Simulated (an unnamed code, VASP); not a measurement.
# AlN: VASP beside the unnamed code, part 2 of 2

One calculation is typed for both programs; each brings its own data sets and cutoff. How far apart do they land?

VASP 6.6.1 and the unnamed code.

So far: Set-up; the unnamed code: G0W0 gap, PBE.

The database entry behind the starting cell differs from later determinations by our own check (inner coordinate u about 0.002 short), so it need not match the best structure at ambient conditions.

## 3. VASP: G0W0 gap, PBE

Level of this step: G0W0 on PBE; plane waves and PAW (Al_GW, N_GW) (VASP).

The same cell, functional and mesh now go to VASP, with its own data sets and cutoff.

Lines of VASP's logs that name or quote its potential files are left out.

INCAR reads:

```
SYSTEM = AlN
PREC = Accurate
ENCUT = 450
ISMEAR = 0
SIGMA = 0.01
LREAL = .FALSE.
GGA = PE
NBANDS = 176
ALGO = EVGW0
NELMGW = 1
ENCUTGW = 150
NOMEGA = 48
PRECFOCK = Fast
NBANDSGW = 16
LWAVE = .FALSE.
LCHARG = .FALSE.
```

POSCAR reads:

```
AlN
1.0
    3.0507400000      0.0000000000      0.0000000000
   -1.5253700000      2.6420183404      0.0000000000
    0.0000000000      0.0000000000      4.9810000000
Al N
2 2
Direct
    0.6666666667      0.3333333333      0.4990015937
    0.3333333333      0.6666666667      0.9990015937
    0.6666666667      0.3333333333      0.8809984063
    0.3333333333      0.6666666667      0.3809984063
```

KPOINTS reads:

```
Automatic mesh
0
Gamma
6 6 4
0 0 0
```

Potentials, in the order of the species: Al_GW and N_GW (PBE family, release 64).

On the command line:

```sh
$ mpirun -np 8 vasp_std
```

Numbers of over 12 decimals in the logs are rounded to 6 here.

Log:

```text
[banner, memory and clock lines left out]
running    8 mpi-ranks, on    1 nodes
 distrk:  each k-point on    8 cores,    1 groups
 distr:  one band on    1 cores,    8 groups

 POSCAR found type information on POSCAR AlN
 POSCAR found :  2 types and       4 ions
|                                                                             |
|           W    W    AA    RRRRR   N    N  II  N    N   GGGG   !!!           |
|           W    W   A  A   R    R  NN   N  II  NN   N  G    G  !!!           |
|           W    W  A    A  R    R  N N  N  II  N N  N  G       !!!           |
|           W WW W  AAAAAA  RRRRR   N  N N  II  N  N N  G  GGG   !            |
|           WW  WW  A    A  R   R   N   NN  II  N   NN  G    G                |
|           W    W  A    A  R    R  N    N  II  N    N   GGGG   !!!           |
|                                                                             |
|     For optimal performance we recommend to set                             |
|       NCORE = 2 up to number-of-cores-per-socket                            |
|     NCORE specifies how many cores store one orbital (NPAR=cpu/NCORE).      |
|     This setting can greatly improve the performance of VASP for DFT.       |
|     The default, NCORE=1 might be grossly inefficient on modern             |
|     multi-core architectures or massively parallel machines. Do your        |
|     Unfortunately you need to use the default for GW and RPA                |
|     calculations (for HF NCORE is supported but not extensively tested      |
|     yet).                                                                   |
|                                                                             |

|                                                                             |
|           W    W    AA    RRRRR   N    N  II  N    N   GGGG   !!!           |
|           W    W   A  A   R    R  NN   N  II  NN   N  G    G  !!!           |
|           W    W  A    A  R    R  N N  N  II  N N  N  G       !!!           |
|           W WW W  AAAAAA  RRRRR   N  N N  II  N  N N  G  GGG   !            |
|           WW  WW  A    A  R   R   N   NN  II  N   NN  G    G                |
|           W    W  A    A  R    R  N    N  II  N    N   GGGG   !!!           |
|                                                                             |
|     The default for ENCUTGWSOFT is different in this version of VASP.       |
|     please manually set ENCUTGWSOFT =150 in the INCAR file.                 |
|                                                                             |

 LDA part: xc-table for (Slater+PW92), standard interpolation
 found WAVECAR, reading the header
 POSCAR, INCAR and KPOINTS ok, starting setup
 FFT: planning ... GRIDC
 FFT: planning ... GRID_SOFT
 FFT: planning ... GRID
 reading WAVECAR
 the WAVECAR file was read successfully
 initial charge from wavefunction

 The Fermi energy was updated, please check that it is located mid-gap
 values below the HOMO (VB) or above the LUMO (CB) will cause erroneous energies
 E-fermi :   7.7130

 calculate exact exchange contribution
 the WAVEDER file was read successfully
energies w=
    0.000    0.000    0.811    0.000    1.618    0.000    2.419    0.000
    3.211    0.000    3.992    0.000    4.760    0.000    5.514    0.000
    6.254    0.000    6.980    0.000    7.694    0.000    8.395    0.000
    9.087    0.000    9.771    0.000   10.448    0.000   11.122    0.000
   11.794    0.000   12.468    0.000   13.146    0.000   13.832    0.000
   14.529    0.000   15.240    0.000   15.970    0.000   16.724    0.000
   17.507    0.000   18.325    0.000   19.184    0.000   20.093    0.000
   21.062    0.000   22.102    0.000   23.226    0.000   24.452    0.000
   25.802    0.000   27.300    0.000   28.982    0.000   30.892    0.000
   33.086    0.000   35.643    0.000   38.670    0.000   42.320    0.000
   46.813    0.000   52.489    0.000   59.888    0.000   69.930    0.000
   84.322    0.000  106.617    0.000  145.654    0.000  231.193    0.000
 responsefunction array rank=     184
 LDA part: xc-table for (Slater+PW92), standard interpolation

 allocating   6 responsefunctions rank=   184
 shmem allocating  48 responsefunctions rank=   184
 response function shared by NCSHMEM nodes    1
 Doing            6  frequencies on each core in blocks of           48
NQ=   1    0.0000    0.0000    0.0000,
|.........|.........|.........|.........|.........|.........|.........|.........
 performed        505000 updates of chi_q(r,r)
 total number of BLAS operations         87.36 Gflops
NQ=   2    0.1667    0.0000    0.0000,
|.........|.........|.........|.........|.........|.........|.........|.........
 performed       1398000 updates of chi_q(r,r)
 total number of BLAS operations        268.16 Gflops
NQ=   3    0.3333   -0.0000    0.0000,
|.........|.........|.........|.........|.........|.........|.........|.........
 performed       2291000 updates of chi_q(r,r)
 total number of BLAS operations        467.61 Gflops
NQ=   4    0.5000    0.0000    0.0000,
|.........|.........|.........|.........|.........|.........|.........|.........
 performed       2982000 updates of chi_q(r,r)
 total number of BLAS operations        619.98 Gflops
NQ=   5    0.1667    0.1667    0.0000,
|.........|.........|.........|.........|.........|.........|.........|.........
 performed       3909000 updates of chi_q(r,r)
 total number of BLAS operations        826.98 Gflops
NQ=   6    0.3333    0.1667    0.0000,
|.........|.........|.........|.........|.........|.........|.........|.........
 performed       4971000 updates of chi_q(r,r)
 total number of BLAS operations       1055.68 Gflops
NQ=   7    0.3333    0.3333    0.0000,
|.........|.........|.........|.........|.........|.........|.........|.........
 performed       5572000 updates of chi_q(r,r)
 total number of BLAS operations       1216.72 Gflops
NQ=   8    0.0000    0.0000    0.2500,
|.........|.........|.........|.........|.........|.........|.........|.........
 performed       6116000 updates of chi_q(r,r)
 total number of BLAS operations       1312.18 Gflops
NQ=   9    0.1667    0.0000    0.2500,
|.........|.........|.........|.........|.........|.........|.........|.........
 performed       7111000 updates of chi_q(r,r)
 total number of BLAS operations       1518.58 Gflops
NQ=  10    0.3333   -0.0000    0.2500,
|.........|.........|.........|.........|.........|.........|.........|.........
 performed       8106000 updates of chi_q(r,r)
 total number of BLAS operations       1743.32 Gflops
NQ=  11    0.5000    0.0000    0.2500,
|.........|.........|.........|.........|.........|.........|.........|.........
 performed       8898000 updates of chi_q(r,r)
 total number of BLAS operations       1930.90 Gflops
NQ=  12    0.1667    0.1667    0.2500,
|.........|.........|.........|.........|.........|.........|.........|.........
 performed       9960000 updates of chi_q(r,r)
 total number of BLAS operations       2165.21 Gflops
NQ=  13    0.3333    0.1667    0.2500,
|.........|.........|.........|.........|.........|.........|.........|.........
 performed      11158000 updates of chi_q(r,r)
 total number of BLAS operations       2452.07 Gflops
NQ=  14    0.3333    0.3333    0.2500,
|.........|.........|.........|.........|.........|.........|.........|.........
 performed      11815000 updates of chi_q(r,r)
 total number of BLAS operations       2611.30 Gflops
NQ=  15    0.0000    0.0000    0.5000,
|.........|.........|.........|.........|.........|.........|.........|.........
 performed      12320000 updates of chi_q(r,r)
 total number of BLAS operations       2707.18 Gflops
NQ=  16    0.1667    0.0000    0.5000,
|.........|.........|.........|.........|.........|.........|.........|.........
 performed      13213000 updates of chi_q(r,r)
 total number of BLAS operations       2904.25 Gflops
NQ=  17    0.3333   -0.0000    0.5000,
|.........|.........|.........|.........|.........|.........|.........|.........
 performed      14106000 updates of chi_q(r,r)
 total number of BLAS operations       3106.10 Gflops
NQ=  18    0.5000    0.0000    0.5000,
|.........|.........|.........|.........|.........|.........|.........|.........
 performed      14797000 updates of chi_q(r,r)
 total number of BLAS operations       3269.68 Gflops
NQ=  19    0.1667    0.1667    0.5000,
|.........|.........|.........|.........|.........|.........|.........|.........
 performed      15724000 updates of chi_q(r,r)
 total number of BLAS operations       3479.16 Gflops
NQ=  20    0.3333    0.1667    0.5000,
|.........|.........|.........|.........|.........|.........|.........|.........
 performed      16786000 updates of chi_q(r,r)
 total number of BLAS operations       3724.91 Gflops
NQ=  21    0.3333    0.3333    0.5000,
|.........|.........|.........|.........|.........|.........|.........|.........
 performed      17387000 updates of chi_q(r,r)
 total number of BLAS operations       3851.11 Gflops
 resolving degeneracies of screened two electron integrals

 calculate QP shifts <psi_nk| G(iteration)W_0 |psi_nk>: iteration 1
 entering main loop
```

OUTCAR, selected parts (step 3):

```text
ion  position               nearest neighbor table
   1  0.667  0.333  0.499-   4 1.86   4 1.86   4 1.86   3 1.90
   2  0.333  0.667  0.999-   3 1.86   3 1.86   3 1.86   4 1.90
   3  0.667  0.333  0.881-   2 1.86   2 1.86   2 1.86   1 1.90
   4  0.333  0.667  0.381-   1 1.86   1 1.86   1 1.86   2 1.90

  LATTYP: Found a hexagonal cell.
 ALAT       =     3.0507400000
 C/A-ratio  =     1.6327186191

 Subroutine GETGRP returns: Found 12 space group operations
 (whereof  6 operations were pure point group operations)

The static configuration has the point symmetry C_3v.
 The point group associated with its full space group is C_6v.

 Found     21 irreducible k-points:

   k-points           NKPTS =     21   k-points in BZ     NKDIM =    144   number of bands    NBANDS=    176

   dimension x,y,z NGX =    24 NGY =   24 NGZ =   36
   dimension x,y,z NGXF=    48 NGYF=   48 NGZF=   72

   ENCUT  =  450.0 eV  33.07 Ry    5.75 a.u.   5.28  5.28  8.62*2*pi/ulx,y,z

   NELECT =      16.0000    total number of electrons

  energy-cutoff  :      450.00
  volume of cell :       40.15
      direct lattice vectors                 reciprocal lattice vectors
     3.050740000  0.000000000  0.000000000     0.327789323  0.189249254  0.000000000
    -1.525370000  2.642018340  0.000000000     0.000000000  0.378498508  0.000000000
     0.000000000  0.000000000  4.981000000     0.000000000  0.000000000  0.200762899

 k-points in reciprocal lattice and weights: Automatic mesh
   0.00000000  0.00000000  0.00000000       0.007
   0.16666667  0.00000000  0.00000000       0.042
   0.33333333 -0.00000000  0.00000000       0.042
   0.50000000  0.00000000  0.00000000       0.021
   0.16666667  0.16666667  0.00000000       0.042
   0.33333333  0.16666667  0.00000000       0.083
   0.33333333  0.33333333  0.00000000       0.014
   0.00000000  0.00000000  0.25000000       0.014
   0.16666667  0.00000000  0.25000000       0.083
[...]
0.33333333  0.16666667  0.50000000       0.083
   0.33333333  0.33333333  0.50000000       0.014

 E-fermi :   7.7130

 QP shifts <psi_nk| G(iteration)W_0 |psi_nk>: iteration 1
 for sc-GW calculations column KS-energies equals QP-energies in previous step
 and V_xc(KS)=  KS-energies - (<T + V_ion + V_H > + <T+V_H+V_ion>^1  + <V_x>^1)
 k-point   1 :       0.0000    0.0000    0.0000
  band No.  KS-energies  QP-energies   sigma(KS)   V_xc(KS)     V^pw_x(r,r')   Z            occupation Imag(sigma)
    ...
      5       4.6751       3.6791     -17.7744     -16.4934     -20.8324       0.7775       2.0000       0.0986
      6       5.2826       4.3697     -18.0830     -16.9163     -21.0037       0.7825       2.0000       0.0935
      7       5.2826       4.3697     -18.0830     -16.9163     -21.0037       0.7825       2.0000       0.0935
      8       5.4172       4.5596     -17.9942     -16.8978     -20.8084       0.7822       2.0000       0.0917
      9      10.0088      10.7830     -11.6821     -12.6330      -7.8754       0.8143       0.0000      -0.0687
     10      12.6832      13.5590     -10.1183     -11.1858      -5.7982       0.8205       0.0000      -0.0828
     11      16.3205      17.5152     -12.5521     -14.1302      -7.1461       0.7571       0.0000      -0.1634
     12      17.1062      18.0037      -8.9479     -10.0605      -4.0258       0.8067       0.0000      -0.1298
    ...

 k-point   2 :       0.1667    0.0000    0.0000
  band No.  KS-energies  QP-energies   sigma(KS)   V_xc(KS)     V^pw_x(r,r')   Z            occupation Imag(sigma)
    ...
      5       3.9696       2.9345     -17.1688     -15.8350     -20.2034       0.7761       2.0000       0.1026
      6       4.2706       3.2199     -17.4481     -16.0929     -20.5570       0.7753       2.0000       0.1012
      7       5.1925       4.2700     -18.0680     -16.8866     -21.0156       0.7808       2.0000       0.0943
      8       5.2626       4.3802     -17.9036     -16.7744     -20.7523       0.7814       2.0000       0.0927
      9      11.2436      12.1129     -12.2099     -13.2886      -8.2995       0.8058       0.0000      -0.0723
     10      13.7227      14.6554     -10.2998     -11.4479      -5.8389       0.8123       0.0000      -0.0897
     11      14.8190      15.7603     -10.6783     -11.8708      -5.8072       0.7893       0.0000      -0.1230
     12      15.6429      16.5575      -9.8907     -11.0321      -5.0636       0.8013       0.0000      -0.1170
    ...

 k-point   3 :       0.3333   -0.0000    0.0000
  band No.  KS-energies  QP-energies   sigma(KS)   V_xc(KS)     V^pw_x(r,r')   Z            occupation Imag(sigma)
    ...
      5       2.0503       0.8249     -16.2975     -14.6902     -19.7892       0.7625       2.0000       0.1332
      6       3.6645       2.5352     -17.0812     -15.6210     -20.2947       0.7734       2.0000       0.1072
      7       4.5844       3.6102     -17.2866     -16.0353     -20.2014       0.7786       2.0000       0.0958
      8       4.9120       3.9491     -17.9076     -16.6726     -20.9081       0.7796       2.0000       0.0961
      9      11.9506      12.7217     -10.1874     -11.1345      -5.9922       0.8142       0.0000      -0.0836
     10      12.2322      12.9356      -9.4870     -10.3490      -5.2043       0.8161       0.0000      -0.0895
     11      13.7587      14.7285     -10.9978     -12.2025      -6.5071       0.8050       0.0000      -0.0944
     12      16.1776      17.2710     -11.0865     -12.4748      -6.0997       0.7876       0.0000      -0.1260
    ...

 k-point   4 :       0.5000    0.0000    0.0000
  band No.  KS-energies  QP-energies   sigma(KS)   V_xc(KS)     V^pw_x(r,r')   Z            occupation Imag(sigma)
    ...
      5       2.0499       0.8186     -15.8955     -14.2794     -19.3157       0.7619       2.0000       0.1326
      6       3.4104       2.2549     -16.9539     -15.4536     -20.2152       0.7702       2.0000       0.1102
      7       3.6461       2.5677     -16.2269     -14.8387     -19.1521       0.7769       2.0000       0.1014
      8       4.7622       3.7794     -17.8232     -16.5612     -20.8496       0.7787       2.0000       0.0971
      9      11.2487      11.9329      -9.9965     -10.8339      -5.9835       0.8169       0.0000      -0.0798
     10      11.5365      12.2077      -9.0984      -9.9124      -4.9375       0.8246       0.0000      -0.0817
     11      14.0067      14.9329     -10.5363     -11.6796      -6.0320       0.8101       0.0000      -0.0952
     12      15.9950      17.1492     -11.9966     -13.4827      -6.9029       0.7767       0.0000      -0.1341
    ...

[... 4 further parts left out ...]
```

## 4. Comparison

Known differences besides the PAW data sets themselves: the two programs' PAW sets differ in cores and partial waves, which matters most in GW; the cutoff is 420 eV in the unnamed code and 450 eV in VASP; VASP leaves aspherical gradient terms in its spheres out (LASPH is not set), the unnamed code keeps them; the unnamed code integrates over frequency by contour deformation, VASP on a grid of NOMEGA points. Total energies have different zeros and are not compared.

Both answers:

| quantity | unnamed code | VASP | difference |
| --- | --- | --- | --- |
| G0W0 gap on the mesh (eV) | 6.31 | 6.22 | +0.09 |
| PBE gap under it (eV) | 4.59 | 4.59 | 0.00 |

## 5. What came out

| Property | Result |
| --- | --- |
| difference in G0W0 gap on the mesh (G0W0 gap, PBE) | 0.087 eV |

The difference in G0W0 gap on the mesh is 0.087 eV (G0W0 gap, PBE), within the 0.15 eV picked in this series as the mark of a large difference. How closely two codes agree says nothing of how well the functional describes the real material.

[Lines on the potential files, build, host, timing and source positions are cut from VASP's logs without a mark.]

[Logs are printed without paths, hosts, clocks, repeated set-up lines and the standing remarks that a program may print on its own settings, such as how far it seeks lower states.]

[Hosts, paths, dates, database ids (printed as entryN), source tags and the programs' standing remarks are cut or masked in the printed files.]
